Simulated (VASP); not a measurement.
## CsTiS2: equation of state with PBE

CsTiS2:

```
Cs Ti S
1.0
     1.86508    1.07680    7.96478
    -1.86508    1.07680    7.96478
     0.00000   -2.15360    7.96478
Cs Ti S
1 1 2
Cartesian
  0.0000 0.0000 19.9078
  0.0000 0.0000 0.0592
  0.0000 0.0000 9.3624
  0.0000 0.0000 14.6362
```

The cell comes from a database or a generator and needn't be the stable form of this composition.

```yaml
Program: VASP 6.6.1
Task: equation of state
Functional: PBE
Potentials_or_basis: VASP PAW PBE potentials, release 64 (Cs_sv, Ti_sv, S)
Cutoff: 520 eV
k_mesh: 8 × 8 × 8
Occupations: fermi-dirac, width 0.05 eV
Spin: no spin polarisation
```

| Item | Value |
| --- | --- |
| Equilibrium volume | 23.68 Å³/atom |
| Bulk modulus at fixed shape and positions | 61 GPa |
| Pressure derivative of the bulk modulus | 4.4 (rough: it moves with the points fitted) |

Energy against volume, from the lowest point:
| volume (Å³/atom) | energy (meV/atom) |
| --- | --- |
| 22.554 | 10.91 |
| 23.034 | 3.31 |
| 23.514 | 0.00 |
| 23.994 | 0.53 |
| 24.474 | 4.50 |

All runs of the series together: 53 min on 1 thread of Intel(R) Xeon(R) Platinum 8375C CPU @ 2.90GHz (Ice Lake), on a shared host.

Caveat: the cell was scaled at fixed shape and fractional positions, which overstates the stiffness of a crystal with free parameters, most of all of layers and chains. The run has no spin-orbit coupling, so splittings on Cs are missing.
